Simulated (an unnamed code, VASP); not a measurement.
# CO2 in two plane-wave programs, part 2 of 3

One calculation is typed for both programs; each brings its own data sets. How far apart do they land? The cell is taken from a series of runs on this material, whose earlier steps may have relaxed, scaled, displaced or heated it; both programs get it as it stands.

VASP 6.6.1 and the unnamed code.

So far: Starting point; VASP: zone-centre phonons, r2SCAN with rVV10.

### Step 2. VASP: zone-centre phonons, r2SCAN with rVV10 (continued)

Level of this step: r2SCAN with rVV10; plane waves and PAW (C, O) (VASP).

OUTCAR, selected parts (step 2):

```text
ion  position               nearest neighbor table
   1  0.750  0.250  0.500-   3 1.39   4 1.39   5 1.39   6 1.39
   2  0.000  0.000  0.000-   3 1.39   4 1.39   5 1.39   6 1.39
   3  0.705  0.125  0.080-   1 1.39   2 1.39
   4  0.045  0.625  0.920-   1 1.39   2 1.39
   5  0.375  0.295  0.420-   1 1.39   2 1.39
   6  0.875  0.955  0.580-   1 1.39   2 1.39

  LATTYP: Found a body centered tetragonal cell.
 ALAT       =     3.8891614968
 C/A-ratio  =     1.5248718018

 Subroutine GETGRP returns: Found  8 space group operations
 (whereof  4 operations were pure point group operations)

The static configuration has the point symmetry S_4 .
 The point group associated with its full space group is D_2d.

 Found     59 irreducible k-points:

   k-points           NKPTS =     59   k-points in BZ     NKDIM =     59   number of bands    NBANDS=     22

   dimension x,y,z NGX =    36 NGY =   36 NGZ =   36
   dimension x,y,z NGXF=    72 NGYF=   72 NGZF=   72

   ENCUT  =  660.0 eV  48.51 Ry    6.96 a.u.   8.47  8.47  8.47*2*pi/ulx,y,z

   NELECT =      32.0000    total number of electrons

 k-points in reciprocal lattice and weights: Automatic mesh
   0.00000000  0.00000000  0.00000000       0.002
   0.12500000  0.00000000  0.00000000       0.016
   0.25000000  0.00000000  0.00000000       0.016
   0.37500000  0.00000000  0.00000000       0.016
   0.50000000  0.00000000  0.00000000       0.008
   0.12500000  0.12500000  0.00000000       0.016
   0.25000000  0.12500000  0.00000000       0.031
   0.37500000  0.12500000  0.00000000       0.031
   0.50000000  0.12500000  0.00000000       0.031
[...]
-0.37500000 -0.37500000  0.37500000       0.004
   0.50000000  0.50000000  0.50000000       0.002

 average (electrostatic) potential at core
       1 -56.9538       2 -56.9606       3 -76.0721       4 -76.0724       5 -76.0684
       6 -76.0759

 E-fermi :   6.3673

 k-point     1 :       0.0000    0.0000    0.0000
  band No.  band energies     occupation
    ...
     12       0.7674      2.00000
     13       0.7721      2.00000
     14       1.3047      2.00000
     15       1.3424      2.00000
     16       1.7564      2.00000
     17      10.5848      0.00000
     18      12.4366      0.00000
     19      12.5476      0.00000
     20      12.6386      0.00000
     21      15.5638      0.00000
    ...

 k-point     2 :       0.1250    0.0000    0.0000
  band No.  band energies     occupation
    ...
     12       0.6270      2.00000
     13       0.8549      2.00000
     14       1.0591      2.00000
     15       1.3102      2.00000
     16       1.6285      2.00000
[...]
-0.97229      1.28398      2.20893        -0.240294     -0.126135      0.374613
      2.91687      0.66060     -0.74131         0.003931      0.120942      0.017105
      0.66060      0.97229      0.74131         0.212710     -0.076266     -0.115221
      1.28398      0.97229      3.70655        -0.031265      0.077374     -0.114731
 -----------------------------------------------------------------------------------
    total drift:                               -0.000053      0.000080     -0.000255

  FREE ENERGIE OF THE ION-ELECTRON SYSTEM (eV)
  ---------------------------------------------------
  free  energy   TOTEN  =       -48.6274280563 eV

  energy  without entropy=      -48.6274280563  energy(sigma->0) =      -48.62742806

 Eigenvectors and eigenvalues of the dynamical matrix
 ----------------------------------------------------

   1 f  =   33.645430 THz   211.400470 2PiTHz 1122.290735 cm-1   139.146254 meV
             X         Y         Z           dx          dy          dz
      0.000000  1.944581  1.482618     0.000000    0.000000    0.705523
      0.000000  0.000000  0.000000    -0.000000    0.000000   -0.705523
     -0.972290  1.283982  2.223927    -0.000000    0.033447   -0.000000
      2.916871  0.660598 -0.741309     0.000000   -0.033447    0.000000
      0.660598  0.972290  0.741309     0.033447   -0.000000   -0.000000
      1.283982  0.972290  3.706545    -0.033447    0.000000   -0.000000

   2 f  =   33.035927 THz   207.570850 2PiTHz 1101.959905 cm-1   136.625554 meV
             X         Y         Z           dx          dy          dz
      0.000000  1.944581  1.482618    -0.000000    0.000000    0.000000
      0.000000  0.000000  0.000000    -0.000000   -0.000000   -0.000000
     -0.972290  1.283982  2.223927     0.374537   -0.000000   -0.331244
      2.916871  0.660598 -0.741309    -0.374537   -0.000000   -0.331244
      0.660598  0.972290  0.741309     0.000000    0.374537    0.331244
      1.283982  0.972290  3.706545     0.000000   -0.374537    0.331244

   3 f  =   32.722122 THz   205.599154 2PiTHz 1091.492488 cm-1   135.327760 meV
             X         Y         Z           dx          dy          dz
      0.000000  1.944581  1.482618    -0.273659    0.578730    0.000000
      0.000000  0.000000  0.000000    -0.427500   -0.476510   -0.000000
     -0.972290  1.283982  2.223927     0.011628   -0.042582    0.053461
      2.916871  0.660598 -0.741309     0.011628   -0.042582   -0.053461
      0.660598  0.972290  0.741309     0.292082   -0.001695    0.007794
      1.283982  0.972290  3.706545     0.292082   -0.001695   -0.007794

   4 f  =   32.722122 THz   205.599154 2PiTHz 1091.492488 cm-1   135.327760 meV
             X         Y         Z           dx          dy          dz
      0.000000  1.944581  1.482618     0.578730    0.273659   -0.000000
      0.000000  0.000000  0.000000    -0.476510    0.427500    0.000000
     -0.972290  1.283982  2.223927    -0.001695   -0.292082   -0.007794
      2.916871  0.660598 -0.741309    -0.001695   -0.292082    0.007794
      0.660598  0.972290  0.741309    -0.042582   -0.011628    0.053461
      1.283982  0.972290  3.706545    -0.042582   -0.011628   -0.053461

   5 f  =   28.244808 THz   177.467361 2PiTHz  942.145374 cm-1   116.811086 meV
             X         Y         Z           dx          dy          dz
      0.000000  1.944581  1.482618    -0.000000    0.000000   -0.405842
      0.000000  0.000000  0.000000     0.000000    0.000000   -0.405842
     -0.972290  1.283982  2.223927    -0.369766    0.000000    0.175839
      2.916871  0.660598 -0.741309     0.369766    0.000000    0.175839
      0.660598  0.972290  0.741309     0.000000    0.369766    0.175839
      1.283982  0.972290  3.706545     0.000000   -0.369766    0.175839

   6 f  =   27.956934 THz   175.658600 2PiTHz  932.542953 cm-1   115.620538 meV
             X         Y         Z           dx          dy          dz
      0.000000  1.944581  1.482618    -0.434209   -0.112739   -0.000000
      0.000000  0.000000  0.000000    -0.349871    0.280781   -0.000000
     -0.972290  1.283982  2.223927     0.409632    0.014986   -0.336073
      2.916871  0.660598 -0.741309     0.409632    0.014986    0.336073
      0.660598  0.972290  0.741309    -0.069923   -0.087791   -0.072026
      1.283982  0.972290  3.706545    -0.069923   -0.087791    0.072026

   7 f  =   27.956934 THz   175.658600 2PiTHz  932.542953 cm-1   115.620538 meV
             X         Y         Z           dx          dy          dz
      0.000000  1.944581  1.482618     0.112739   -0.434209   -0.000000
      0.000000  0.000000  0.000000    -0.280781   -0.349871   -0.000000
     -0.972290  1.283982  2.223927     0.087791   -0.069923   -0.072026
      2.916871  0.660598 -0.741309     0.087791   -0.069923    0.072026
      0.660598  0.972290  0.741309    -0.014986    0.409632    0.336073
      1.283982  0.972290  3.706545    -0.014986    0.409632   -0.336073

   8 f  =   26.126605 THz   164.158300 2PiTHz  871.489731 cm-1   108.050907 meV
             X         Y         Z           dx          dy          dz
      0.000000  1.944581  1.482618    -0.121139   -0.479532    0.000000
      0.000000  0.000000  0.000000    -0.382507    0.313550    0.000000
     -0.972290  1.283982  2.223927    -0.154439    0.122790    0.260159
      2.916871  0.660598 -0.741309    -0.154439    0.122790   -0.260159
      0.660598  0.972290  0.741309     0.372588   -0.050897   -0.085738
      1.283982  0.972290  3.706545     0.372588   -0.050897    0.085738

   9 f  =   26.126605 THz   164.158300 2PiTHz  871.489731 cm-1   108.050907 meV
             X         Y         Z           dx          dy          dz
      0.000000  1.944581  1.482618     0.479532   -0.121139   -0.000000
      0.000000  0.000000  0.000000    -0.313550   -0.382507    0.000000
     -0.972290  1.283982  2.223927     0.050897    0.372588   -0.085738
      2.916871  0.660598 -0.741309     0.050897    0.372588    0.085738
      0.660598  0.972290  0.741309    -0.122790   -0.154439   -0.260159
      1.283982  0.972290  3.706545    -0.122790   -0.154439    0.260159

  10 f  =   24.351999 THz   153.008120 2PiTHz  812.295240 cm-1   100.711729 meV
             X         Y         Z           dx          dy          dz
      0.000000  1.944581  1.482618     0.000000    0.000000    0.047301
      0.000000  0.000000  0.000000    -0.000000   -0.000000   -0.047301
     -0.972290  1.283982  2.223927    -0.000000   -0.498880    0.000000
      2.916871  0.660598 -0.741309    -0.000000    0.498880   -0.000000
      0.660598  0.972290  0.741309    -0.498880   -0.000000   -0.000000
      1.283982  0.972290  3.706545     0.498880   -0.000000   -0.000000

  11 f  =   21.047917 THz   132.247960 2PiTHz  702.082924 cm-1    87.047149 meV
             X         Y         Z           dx          dy          dz
      0.000000  1.944581  1.482618    -0.000000    0.000000    0.445895
      0.000000  0.000000  0.000000     0.000000   -0.000000    0.445895
     -0.972290  1.283982  2.223927    -0.336560   -0.000000   -0.193174
      2.916871  0.660598 -0.741309     0.336560   -0.000000   -0.193174
      0.660598  0.972290  0.741309     0.000000    0.336560   -0.193174
      1.283982  0.972290  3.706545    -0.000000   -0.336560   -0.193174

  12 f  =   19.817813 THz   124.518992 2PiTHz  661.051091 cm-1    81.959853 meV
             X         Y         Z           dx          dy          dz
      0.000000  1.944581  1.482618     0.000000   -0.000000    0.000000
      0.000000  0.000000  0.000000    -0.000000   -0.000000    0.000000
     -0.972290  1.283982  2.223927     0.000000    0.500000    0.000000
      2.916871  0.660598 -0.741309     0.000000   -0.500000    0.000000
      0.660598  0.972290  0.741309    -0.500000    0.000000   -0.000000
      1.283982  0.972290  3.706545     0.500000   -0.000000   -0.000000

  13 f  =   16.580234 THz   104.176684 2PiTHz  553.057080 cm-1    68.570308 meV
             X         Y         Z           dx          dy          dz
      0.000000  1.944581  1.482618    -0.000000   -0.000000    0.000000
      0.000000  0.000000  0.000000     0.000000   -0.000000    0.000000
     -0.972290  1.283982  2.223927     0.331244   -0.000000    0.374537
      2.916871  0.660598 -0.741309    -0.331244    0.000000    0.374537
      0.660598  0.972290  0.741309     0.000000    0.331244   -0.374537
      1.283982  0.972290  3.706545    -0.000000   -0.331244   -0.374537
    [... 42 further lines ...]
      2.916871  0.660598 -0.741309     0.216534   -0.367251   -0.000083
      0.660598  0.972290  0.741309     0.216477   -0.367348    0.000140
      1.283982  0.972290  3.706545     0.216477   -0.367348   -0.000140

 ELASTIC MODULI CONTR FROM IONIC RELAXATION (kBar)
 Direction    XX          YY          ZZ          XY          YZ          ZX
 --------------------------------------------------------------------------------
 XX       -2369.8085  -1195.8109   -905.0580      0.0000      0.0000     -0.0000
 YY       -1195.8109  -2369.8085   -905.0580      0.0000      0.0000      0.0000
 ZZ        -905.0580   -905.0580   -459.4601      0.0000      0.0000      0.0000
 XY           0.0000      0.0000      0.0000  -1082.7586     -0.0000      0.0000
 YZ           0.0000      0.0000      0.0000     -0.0000  -1261.8105      0.0000
 ZX          -0.0000      0.0000      0.0000      0.0000      0.0000  -1261.8125
 --------------------------------------------------------------------------------

 total charge
# of ion       s       p       d       tot
------------------------------------------
    1        0.800   1.561   0.000   2.361
    2        0.800   1.561   0.000   2.361
    3        1.571   3.658   0.000   5.229
    4        1.571   3.658   0.000   5.229
    5        1.571   3.658   0.000   5.229
    6        1.571   3.658   0.000   5.229
--------------------------------------------------
tot          7.884  17.755   0.000  25.639
```

CONTCAR:

```
CO2
   1.00000000000000
    -1.9445807483999999    1.9445807483999999    2.9652363496000000
     1.9445807483999999   -1.9445807483999999    2.9652363496000000
     1.9445807483999999    1.9445807483999999   -2.9652363496000000
  C               O
     2     4
Direct
     0.7500000000000000    0.2500000000000000    0.5000000000000000
     0.0000000000000000    0.0000000000000000    0.0000000000000000
     0.7026144699580967    0.1224706906580948    0.0801437793000019
     0.0448562206999981    0.6250000000000000    0.9198562206999981
     0.3750000000000000    0.2948562206999981    0.4198562206999981
     0.8750000000000000    0.9551437793000019    0.5801437793000019
```

Levels, forces or a CONTCAR printed for this step are those of its last displaced cell, not of the structure at rest.

[end of part 2 of 3]

[Lines on the potential files, build, host, timing and source positions are cut from VASP's logs without a mark.]

[Logs are printed without paths, hosts, clocks, repeated set-up lines and the standing remarks that a program may print on its own settings, such as how far it seeks lower states.]

[Hosts, paths, dates, database ids (printed as entryN), source tags and the programs' standing remarks are cut or masked in the printed files.]

[VASP runs that did not converge can be left out without a line of their own.]
